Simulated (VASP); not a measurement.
# Rb in VASP: notebook, part 2 of 2

VASP 6.6.1. Earlier steps stand in the parts before.

## Step 5: Single point, PBE

This run uses another cell than the first one.

Contents of INCAR:

```
PREC = Accurate
ENCUT = 520
EDIFF = 1E-6
ISMEAR = 0
SIGMA = 0.05
LREAL = False
LASPH = True
NELM = 100
ALGO = Fast
ISIF = 2
LWAVE = False
LCHARG = True
GGA = PE
LELF = True
LVHAR = True
NBANDS = 36
```

Contents of KPOINTS:

```
regular mesh
0
Gamma
  1 1 4
```

Contents of POSCAR:

```
Rb
1.0
   13.0000000000      0.0000000000      0.0000000000
    0.0000000000     15.0000000000      0.0000000000
    0.0000000000      0.0000000000      8.0186230480
Rb
6
Direct
    0.6542042894      0.5000000000      0.0000000000
    0.3457957106      0.5000000000      0.5000000000
    0.3457957106      0.6890007578      0.0000000000
    0.3457957106      0.3109992422      0.0000000000
    0.6542042894      0.6890007578      0.5000000000
    0.6542042894      0.3109992422      0.5000000000
```

Potentials or basis: VASP PAW PBE potentials, release 64 (Rb_sv).

Run with:

```console
cat potpaw_PBE.64/Rb_sv/POTCAR > POTCAR
mpirun -np 1 vasp_std > vasp.out
```

OUTCAR:

```text
PREC = Accurate
   ENCUT = 520
   EDIFF = 1E-6
   ISMEAR = 0
   LREAL = False
   LASPH = True
   NELM = 100
   ISIF = 2
   GGA = PE

 ion  position               nearest neighbor table
   1  0.654  0.500  0.000-   5 4.91   6 4.91   5 4.91   6 4.91   3 4.91   4 4.91   2 5.67   2 5.67

   2  0.346  0.500  0.500-   3 4.91   4 4.91   3 4.91   4 4.91   5 4.91   6 4.91   1 5.67   1 5.67

   3  0.346  0.689  0.000-   2 4.91   2 4.91   1 4.91   5 5.67   5 5.67   4 5.67
   4  0.346  0.311  0.000-   2 4.91   2 4.91   1 4.91   6 5.67   6 5.67   3 5.67
   5  0.654  0.689  0.500-   1 4.91   1 4.91   2 4.91   3 5.67   3 5.67   6 5.67
   6  0.654  0.311  0.500-   1 4.91   1 4.91   2 4.91   4 5.67   4 5.67   5 5.67

  LATTYP: Found a simple orthorhombic cell.
 ALAT       =     8.0186230480
 B/A-ratio  =     1.6212259788
 C/A-ratio  =     1.8706453602

  Lattice vectors:

 A1 = (   0.0000000000,   0.0000000000,   8.0186230480)
 A2 = (  13.0000000000,   0.0000000000,   0.0000000000)
 A3 = (   0.0000000000,  15.0000000000,   0.0000000000)

[... 163 lines left out ...]

 E-fermi :  -1.1287     XC(G=0):  -2.8707

 val. band max:       -1.4127443452   @ k =   0.0000   0.0000   0.2500
 cond. band min:      -1.1137712461   @ k =   0.0000   0.0000   0.2500
 fundamental gap:      0.2989730991
 Fermi energy:        -1.1286912064

 k-point     1 :       0.0000    0.0000    0.0000
  band No.  band energies     occupation
      1     -30.5379      2.00000
      2     -30.5378      2.00000
      3     -30.5377      2.00000
      4     -30.5376      2.00000
      5     -30.3114      2.00000
      6     -30.3112      2.00000
[... 106 lines left out ...]
     35      -0.0137      0.00000
     36      -0.0135      0.00000

------------------------ aborting loop because EDIFF is reached ----------------------------------------

  FORCE on cell =-STRESS in cart. coord.  units (eV):
  Direction    XX          YY          ZZ          XY          YZ          ZX
  --------------------------------------------------------------------------------------
  -------------------------------------------------------------------------------------
  Total       -0.3479390     -0.4101553     -1.3740700      0.0000000      0.0000000      0.0000000
  in kB       -0.3565162     -0.4202662     -1.4079428      0.0000000      0.0000000      0.0000000
  external PRESSURE =      -0.7282418 kB  Pullay stress =       0.0000000 kB

 VOLUME and BASIS-vectors are now :
 -----------------------------------------------------------------------------
  energy-cutoff  :      520.00
  volume of cell :     1563.63
      direct lattice vectors                 reciprocal lattice vectors
    13.000000000  0.000000000  0.000000000     0.076923077  0.000000000  0.000000000
     0.000000000 15.000000000  0.000000000     0.000000000  0.066666667  0.000000000
     0.000000000  0.000000000  8.018623048     0.000000000  0.000000000  0.124709691

 POSITION                                       TOTAL-FORCE (eV/Angst)
 -----------------------------------------------------------------------------------
      8.50466      7.50000      0.00000        -0.010329      0.000000      0.000000
      4.49534      7.50000      4.00931         0.010329      0.000000      0.000000
      4.49534     10.33501      0.00000         0.064214     -0.057394      0.000000
      4.49534      4.66499      0.00000         0.064214      0.057394     -0.000000
      8.50466     10.33501      4.00931        -0.064214     -0.057394      0.000000
      8.50466      4.66499      4.00931        -0.064214      0.057394      0.000000
 -----------------------------------------------------------------------------------
    total drift:                               -0.000000     -0.000000     -0.000000

  FREE ENERGIE OF THE ION-ELECTRON SYSTEM (eV)
  ---------------------------------------------------
  free  energy   TOTEN  =        -4.0651632614 eV

  energy  without entropy=       -4.0435360355  energy(sigma->0) =       -4.05434965
```

OSZICAR:

```text
N       E                     dE             d eps       ncg     rms          rms(c)
DAV:   1     0.489272023503E+03    0.48927E+03   -0.16618E+04   248   0.969E+02
DAV:   2     0.102927622234E+03   -0.38634E+03   -0.37871E+03   300   0.202E+02
DAV:   3    -0.898690101662E+00   -0.10383E+03   -0.10362E+03   308   0.965E+01
[... 13 lines left out ...]
RMM:  17    -0.406515005898E+01   -0.11673E-04   -0.10321E-04   321   0.285E-02    0.245E-03
RMM:  18    -0.406515710980E+01   -0.70508E-05   -0.58130E-05   291   0.182E-02    0.148E-03
RMM:  19    -0.406516073089E+01   -0.36211E-05   -0.31686E-05   291   0.131E-02    0.112E-03
RMM:  20    -0.406516237243E+01   -0.16415E-05   -0.13336E-05   284   0.102E-02    0.117E-03
RMM:  21    -0.406516326142E+01   -0.88899E-06   -0.77627E-06   278   0.743E-03
   1 F= -.40651633E+01 E0= -.40543496E+01  d E =-.216272E-01
```

stdout:

```text
POSCAR found type information on POSCAR Rb
 POSCAR found :  1 types and       6 ions
 scaLAPACK will be used
 LDA part: xc-table for (Slater+PW92), standard interpolation
 POSCAR, INCAR and KPOINTS ok, starting setup
 FFT: planning ... GRIDC
 FFT: planning ... GRID_SOFT
 FFT: planning ... GRID
 WAVECAR not read
 entering main loop
```

It took 4.2 min on 1 thread of Intel Xeon 6975P-C (Granite Rapids), shared host; peak memory 1.1 GiB.

What came out:

| Quantity | Value |
| --- | --- |
| Free energy | -4.0652 eV |
| Largest force | 0.086 eV/Å |
| Band gap on the k mesh | zero (bands 27 and 28 overlap by 0.02 eV) |

Forces in eV/Å, atoms in the order of the input:
```
Rb  -0.010  0.000  0.000
Rb   0.010  0.000  0.000
Rb   0.064 -0.057  0.000
Rb   0.064  0.057  0.000
Rb  -0.064 -0.057  0.000
Rb  -0.064  0.057  0.000
```

## Step 6: Overview

| cell | gap on the mesh (eV) |
| --- | --- |
| a = 13.000, b = 15.000, c = 4.805 Å, 6 atoms, atomic positions A | none |
| a = 13.000, b = 15.000, c = 4.802 Å, 6 atoms, atomic positions B | none |
| a = 13.000, b = 15.000, c = 8.019 Å, 6 atoms, atomic positions C | none |

Alike in all rows: task single point; level PBE; potentials or basis VASP PAW PBE potentials, release 64 (Rb_sv); no spin polarisation; k mesh 1 × 1 × 4; cutoff (eV) 520; smearing gaussian 0.05 eV.

Caveats: some runs use coarse meshes.

Total energies depend on the potentials used, so only differences within one code and one set of settings carry meaning.

The gap in the log of VASP goes by the Fermi energy; the results here count the filled bands.